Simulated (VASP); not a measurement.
# LuSe (R-3m) in VASP: notebook, part 2 of 2

VASP 6.6.1. The steps go on from the part before.

## 4. Electric field gradients, PBEsol (equal xy, yz and zx shear strains of +1 %)

Input file INCAR:

```
PREC = Accurate ; ENCUT = 520
EDIFF = 1E-8 ; ISMEAR = -1
SIGMA = 0.02 ; LREAL = F
LASPH = T ; NELM = 80
ALGO = Normal ; ISIF = 2
LWAVE = F ; LCHARG = F
GGA = PS ; LEFG = T
NBANDS = 22
```

Input file KPOINTS:

```
regular mesh
0
Gamma
  9 9 9
```

Input file POSCAR:

```
LuSe
1.0
    0.0278800000      2.8019400000      2.8019400000
    2.8019400000      0.0278800000      2.8019400000
    2.8019400000      2.8019400000      0.0278800000
Lu Se
1 1
Direct
    0.0000000000      0.0000000000      0.0000000000
    0.5000000000      0.5000000000      0.5000000000
```

Potentials or basis: VASP PAW PBE potentials, release 64 (Lu, Se).

Command:

```
$ cat potpaw_PBE.64/Lu/POTCAR potpaw_PBE.64/Se/POTCAR > POTCAR
$ mpirun -np 1 vasp_std > vasp.out
```

OUTCAR:

```text
PREC = Accurate
   ENCUT = 520
   EDIFF = 1E-8
   ISMEAR = -1
   LREAL = F
   LASPH = T
   NELM = 80
   ISIF = 2
   GGA = PS

 ion  position               nearest neighbor table
   1  0.000  0.000  0.000-   2 2.79   2 2.79   2 2.79   2 2.79   2 2.79   2 2.79
   2  0.500  0.500  0.500-   1 2.79   1 2.79   1 2.79   1 2.79   1 2.79   1 2.79

  LATTYP: Found a trigonal (rhomboedric) cell.
 ALAT       =     3.9626396280
 COS(alpha) =     0.5099250056

  Lattice vectors:

 A1 = (   0.0278800000,   2.8019400000,   2.8019400000)
[... 814 lines left out ...]
  free  energy   TOTEN  =       -12.0376098902 eV

  energy  without entropy=      -12.0356071723  energy(sigma->0) =      -12.03660853

 Electric field gradients (V/A^2)
---------------------------------------------------------------------
 ion       V_xx      V_yy      V_zz      V_xy      V_xz      V_yz
---------------------------------------------------------------------
   1      -0.000    -0.000     0.000    -1.322    -1.322    -1.322
   2      -0.000     0.000     0.000     2.593     2.593     2.593
---------------------------------------------------------------------

 Electric field gradients after diagonalization (V/A^2)
 (convention: |V_zz| > |V_xx| > |V_yy|)
----------------------------------------------------------------------
 ion       V_xx      V_yy      V_zz     asymmetry (V_yy - V_xx)/ V_zz
----------------------------------------------------------------------
   1       1.322     1.322    -2.644       0.000
   2      -2.593    -2.593     5.187       0.000
----------------------------------------------------------------------

           NMR quadrupolar parameters

 Cq : quadrupolar parameter    Cq=e*Q*V_zz/h
 eta: asymmetry parameters     (V_yy - V_xx)/ V_zz
 Q  : nuclear electric quadrupole moment in mb (millibarn)
----------------------------------------------------------------------
 ion       Cq(MHz)       eta       Q (mb)
----------------------------------------------------------------------
   1      -0.006       0.000       1.000
   2       0.013       0.000       1.000
----------------------------------------------------------------------
```

It took 55 s on 1 thread of Intel Xeon 6975P-C (Granite Rapids), shared host; peak memory 0.24 GiB.

Results:

| Property | Result |
| --- | --- |
| Free energy | -12.0376 eV |
| Pressure | -0.8 GPa |
| Band gap on the k mesh | zero (an odd number of electrons rules out a gap without spin polarisation) |
| Largest electric field gradient by atom | Lu -2.6; Se +5.2 V/Å² |

Levels at points of the mesh, in eV from the Fermi level:
```
           k point  band 11  band 12  band 13  band 14  band 15  band 16  band 17  band 18  band 19  band 20
(0.00, 0.00, 0.00)    -6.06    -6.06    -3.00    -2.91    -2.91    -0.38    -0.21    -0.21     0.25     0.66
```

Electric field gradients, principal values (V/Å²):
```tsv
atom	least	middle	greatest (by size)
1 Lu	1.322	1.322	-2.644
2 Se	-2.593	-2.593	5.187
```

Caveat: the cell differs from its parent crystal (equal xy, yz and zx shear strains of +1 %); without QUAD_EFG the Cq values of the log hold for a quadrupole moment of 1 mb, not for the nuclei; the PAW data sets were made with another functional, which shifts forces and pressure a little; spin-orbit coupling is left out, which moves the levels of the heavy elements.

## 5. Electric field gradients, PBEsol (equal xy, yz and zx shear strains of +2 %)

Input file INCAR:

```
SYSTEM = LuSe
PREC = Accurate
ENCUT = 520
EDIFF = 1E-8
ISMEAR = -1
SIGMA = 0.02
LREAL = .FALSE.
LASPH = .TRUE.
NELM = 100
ALGO = Normal
ISIF = 2
LWAVE = .FALSE.
LCHARG = .FALSE.
GGA = PS
LEFG = .TRUE.
NBANDS = 22
```

Input file KPOINTS:

```
regular mesh
0
G
  9 9 9
  0 0 0
```

Input file POSCAR:

```
LuSe
1.0
    0.0557600000      2.8158800000      2.8158800000
    2.8158800000      0.0557600000      2.8158800000
    2.8158800000      2.8158800000      0.0557600000
Lu Se
1 1
Direct
    0.0000000000      0.0000000000      0.0000000000
    0.5000000000      0.5000000000      0.5000000000
```

Potentials or basis: VASP PAW PBE potentials, release 64 (Lu, Se).

Command:

```
$ cat potpaw_PBE.64/Lu/POTCAR potpaw_PBE.64/Se/POTCAR > POTCAR
$ mpirun -np 1 vasp_std > vasp.out
```

OUTCAR:

```text
SYSTEM = LuSe
   PREC = Accurate
   ENCUT = 520
   EDIFF = 1E-8
   ISMEAR = -1
   LREAL = .FALSE.
   LASPH = .TRUE.
   NELM = 100
   ISIF = 2
   GGA = PS

 ion  position               nearest neighbor table
   1  0.000  0.000  0.000-   2 2.79   2 2.79   2 2.79   2 2.79   2 2.79   2 2.79
   2  0.500  0.500  0.500-   1 2.79   1 2.79   1 2.79   1 2.79   1 2.79   1 2.79

  LATTYP: Found a trigonal (rhomboedric) cell.
 ALAT       =     3.9826460458
 COS(alpha) =     0.5197000882

  Lattice vectors:

 A1 = (   0.0557600000,   2.8158800000,   2.8158800000)
 A2 = (   2.8158800000,   0.0557600000,   2.8158800000)
 A3 = (   2.8158800000,   2.8158800000,   0.0557600000)

Analysis of symmetry for initial positions (statically):
=====================================================================
 Subroutine PRICEL returns:
 Original cell was already a primitive cell.

 Routine SETGRP: Setting up the symmetry group for a
 trigonal (rhombohedral) supercell.

[... 790 lines left out ...]
     0.055760000  2.815880000  2.815880000    -0.182927540  0.179375549  0.179375549
     2.815880000  0.055760000  2.815880000     0.179375549 -0.182927540  0.179375549
     2.815880000  2.815880000  0.055760000     0.179375549  0.179375549 -0.182927540

 POSITION                                       TOTAL-FORCE (eV/Angst)
 -----------------------------------------------------------------------------------
      0.00000      0.00000      0.00000        -0.000000      0.000000     -0.000000
      2.84376      2.84376      2.84376         0.000000     -0.000000      0.000000
 -----------------------------------------------------------------------------------
    total drift:                               -0.000000      0.000000      0.000000

  FREE ENERGIE OF THE ION-ELECTRON SYSTEM (eV)
  ---------------------------------------------------
  free  energy   TOTEN  =       -12.0377680062 eV

  energy  without entropy=      -12.0361812811  energy(sigma->0) =      -12.03697464

 Electric field gradients (V/A^2)
---------------------------------------------------------------------
 ion       V_xx      V_yy      V_zz      V_xy      V_xz      V_yz
---------------------------------------------------------------------
   1       0.000     0.000     0.000    -2.452    -2.452    -2.452
   2       0.000    -0.000    -0.000     5.336     5.336     5.336
---------------------------------------------------------------------

 Electric field gradients after diagonalization (V/A^2)
 (convention: |V_zz| > |V_xx| > |V_yy|)
----------------------------------------------------------------------
 ion       V_xx      V_yy      V_zz     asymmetry (V_yy - V_xx)/ V_zz
----------------------------------------------------------------------
   1       2.452     2.452    -4.904       0.000
   2      -5.336    -5.336    10.671       0.000
----------------------------------------------------------------------

           NMR quadrupolar parameters

 Cq : quadrupolar parameter    Cq=e*Q*V_zz/h
 eta: asymmetry parameters     (V_yy - V_xx)/ V_zz
 Q  : nuclear electric quadrupole moment in mb (millibarn)
----------------------------------------------------------------------
 ion       Cq(MHz)       eta       Q (mb)
----------------------------------------------------------------------
   1      -0.012       0.000       1.000
   2       0.026       0.000       1.000
----------------------------------------------------------------------
```

Run time: 58 s. Hardware: 1 thread of Intel Xeon 6975P-C (Granite Rapids), shared host; peak memory 0.24 GiB.

Results:

```
Free energy                             : -12.0378 eV
Pressure                                : -0.8 GPa
Band gap on the k mesh                  : zero (an odd number of electrons rules out a gap without spin polarisation)
Largest electric field gradient by atom : Lu -4.9; Se +10.7 V/Å²
```

Electric field gradients, principal values (V/Å²):
```tsv
atom	least	middle	greatest (by size)
1 Lu	2.452	2.452	-4.904
2 Se	-5.336	-5.336	10.671
```

Caveat: the cell differs from its parent crystal (equal xy, yz and zx shear strains of +2 %); without QUAD_EFG the Cq values of the log hold for a quadrupole moment of 1 mb, not for the nuclei; the PAW data sets were made with another functional, which shifts forces and pressure a little; spin-orbit coupling is left out, which moves the levels of the heavy elements.

## 6. Electric field gradients, PBEsol (equal xy, yz and zx shear strains of +2 %)

Input file INCAR:

```
  PREC = Accurate
  ENCUT = 520
  EDIFF = 1E-8
  ISMEAR = -1
  SIGMA = 0.02
  LREAL = F
  LASPH = T
  NELM = 100
  ALGO = Normal
  ISIF = 2
  LWAVE = F
  LCHARG = F
  GGA = PS
  LEFG = T
  NBANDS = 22
```

Input file KPOINTS:

```
Automatic mesh
0
Gamma
  9 9 9
```

POSCAR is that of step 5.

Potentials or basis: VASP PAW PBE potentials, release 64 (Lu, Se).

Command:

```
$ cat potpaw_PBE.64/Lu/POTCAR potpaw_PBE.64/Se/POTCAR > POTCAR
$ mpirun -np 1 vasp_std > vasp.out
```

OUTCAR:

```text
PREC = Accurate
   ENCUT = 520
   EDIFF = 1E-8
   ISMEAR = -1
   LREAL = F
   LASPH = T
   NELM = 100
   ISIF = 2
   GGA = PS

 ion  position               nearest neighbor table
   1  0.000  0.000  0.000-   2 2.79   2 2.79   2 2.79   2 2.79   2 2.79   2 2.79
   2  0.500  0.500  0.500-   1 2.79   1 2.79   1 2.79   1 2.79   1 2.79   1 2.79

  LATTYP: Found a trigonal (rhomboedric) cell.
 ALAT       =     3.9826460458
 COS(alpha) =     0.5197000882

  Lattice vectors:

 A1 = (   0.0557600000,   2.8158800000,   2.8158800000)
[... 814 lines left out ...]
  free  energy   TOTEN  =       -12.0377680062 eV

  energy  without entropy=      -12.0361812811  energy(sigma->0) =      -12.03697464

 Electric field gradients (V/A^2)
---------------------------------------------------------------------
 ion       V_xx      V_yy      V_zz      V_xy      V_xz      V_yz
---------------------------------------------------------------------
   1       0.000     0.000     0.000    -2.452    -2.452    -2.452
   2       0.000    -0.000    -0.000     5.336     5.336     5.336
---------------------------------------------------------------------

 Electric field gradients after diagonalization (V/A^2)
 (convention: |V_zz| > |V_xx| > |V_yy|)
----------------------------------------------------------------------
 ion       V_xx      V_yy      V_zz     asymmetry (V_yy - V_xx)/ V_zz
----------------------------------------------------------------------
   1       2.452     2.452    -4.904       0.000
   2      -5.336    -5.336    10.671       0.000
----------------------------------------------------------------------

           NMR quadrupolar parameters

 Cq : quadrupolar parameter    Cq=e*Q*V_zz/h
 eta: asymmetry parameters     (V_yy - V_xx)/ V_zz
 Q  : nuclear electric quadrupole moment in mb (millibarn)
----------------------------------------------------------------------
 ion       Cq(MHz)       eta       Q (mb)
----------------------------------------------------------------------
   1      -0.012       0.000       1.000
   2       0.026       0.000       1.000
----------------------------------------------------------------------
```

It took 64 s on 1 thread of Intel Xeon 6975P-C (Granite Rapids), shared host; peak memory 0.24 GiB.

Results:

```yaml
Free_energy: -12.0378 eV
Pressure: -0.8 GPa
Band_gap_on_the_k_mesh: zero (an odd number of electrons rules out a gap without spin polarisation)
Largest_electric_field_gradient_by_atom: Lu -4.9; Se +10.7 V/Å²
```

Electric field gradients, principal values (V/Å²):
```
atom   least  middle  greatest (by size)
1 Lu   2.452   2.452              -4.904
2 Se  -5.336  -5.336              10.671
```

Caveat: the cell differs from its parent crystal (equal xy, yz and zx shear strains of +2 %); without QUAD_EFG the Cq values of the log hold for a quadrupole moment of 1 mb, not for the nuclei; the PAW data sets were made with another functional, which shifts forces and pressure a little; spin-orbit coupling is left out, which moves the levels of the heavy elements.

## 7. Overview

```csv
cell,gap on the mesh (eV),pressure (GPa)
"a = 3.923 Å, angles 60.7°, 2 atoms",none,-0.8
"a = 3.963 Å, angles 59.3°, 2 atoms",none,-0.8
"a = 3.983 Å, angles 58.7°, 2 atoms",none,-0.8
```

Alike in all rows: task electric field gradients; level PBEsol; potentials or basis VASP PAW PBE potentials, release 64 (Lu, Se); no spin polarisation; k mesh 9 × 9 × 9; cutoff (eV) 520; smearing fermi-dirac 0.02 eV.

Caveats: the PAW data sets were made with another functional, which shifts forces and pressure a little; spin-orbit coupling is left out, which moves the levels of the heavy elements.

Total energies depend on the potentials used, so only differences within one code and one set of settings carry meaning.
